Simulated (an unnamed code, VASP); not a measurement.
# One calculation of MgCu2, two programs

```
Mg Cu
1.0
     0.00000    3.52990    3.52990
     3.52990    0.00000    3.52990
     3.52990    3.52990    0.00000
Mg Cu
2 4
Cartesian
  0.0000 0.0000 0.0000
  1.7650 1.7650 1.7650
  4.4124 4.4124 4.4124
  4.4124 2.6474 2.6474
  2.6474 2.6474 4.4124
  2.6474 4.4124 2.6474
```

Alike in both runs: task relaxation of cell and atoms; functional r2SCAN; dispersion rVV10; k mesh 10 × 10 × 10; occupations gaussian, width 0.1 eV; no spin polarisation.

|  | VASP | unnamed code |
| --- | --- | --- |
| version | VASP 6.6.1 | unnamed code |
| potentials or method | VASP PAW PBE potentials, release 64 (Mg, Cu), cutoff 600 eV | scalar-relativistic, plane waves, PAW |
| valence electrons in the cell | 48 | 96 |

```tsv
	VASP	unnamed code	unnamed code less VASP
gap on the k mesh at the Fermi level, each at its own relaxed structure (eV)	none	none	-
relaxed volume (Å³/atom)	13.94	13.90	-0.049
relaxed cell length with the largest relative difference (Å)	4.909	4.904	-0.0057
```

VASP's potentials were made for PBE, not for r2SCAN. A gap of «none» marks a metal or a gap that the smearing closes. VASP's potentials hold 48 valence electrons a cell and the unnamed code's 96, so a difference there can come from the potentials and not from the codes.

Time and hardware:

|  | VASP | unnamed code |
| --- | --- | --- |
| wall time | not given | 61 s |
| run on | 1 core | 2 threads |
| processor | AMD EPYC 9R45 (Zen 5) | Intel Xeon Platinum 8488C (Sapphire Rapids) |
| launch command | `mpirun -np 1 vasp_std > vasp.out` | `dft run input.yaml --threads 2 --pin off --max-ram 5120MiB --backend cpu --events-out ev --progress --plain --runs-dir out` |

Each run was timed once on a shared host, so it is rough. The unnamed code's time covers its whole relaxation, of 5 steps. The unnamed code was a development build. These times show the scale of the cost.
